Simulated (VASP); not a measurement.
Pt3Rh: single point with PBEsol

The system is Pt3Rh.

```
CELL_PARAMETERS angstrom
3.88119 0.00000 0.00000
0.00000 3.88119 0.00000
0.00000 0.00000 3.88119
ATOMIC_POSITIONS crystal
Rh 0.50000 0.50000 0.50000
Pt 0.50000 0.00000 0.00000
Pt 0.00000 0.50000 0.00000
Pt 0.00000 0.00000 0.50000
```

```
Program             : VASP 6.6.1
Task                : single point
Functional          : PBEsol
Potentials or basis : VASP PAW PBE potentials, release 64 (Rh_pv, Pt)
Cutoff              : 500 eV
k mesh              : 7 × 7 × 7
Occupations         : gaussian, width 0.05 eV
Spin                : no spin polarisation
```

```
Pressure : 0.0 GPa
```

Levels at points of the mesh, in eV from the Fermi level:
| k point | band 20 | band 21 | band 22 | band 23 | band 24 | band 25 |
| --- | --- | --- | --- | --- | --- | --- |
| (0.00, 0.00, 0.00) | 0.48 | 0.48 | 0.76 | 0.76 | 0.76 | 2.00 |

Run time: 15 s on 1 thread of Intel(R) Xeon(R) 6975P-C (Granite Rapids) (shared host), peak memory 0.16 GiB.

Caveat: the PAW data sets were made with another functional, which shifts forces and pressure a little; spin-orbit coupling is left out, which moves the levels of the heavy elements.
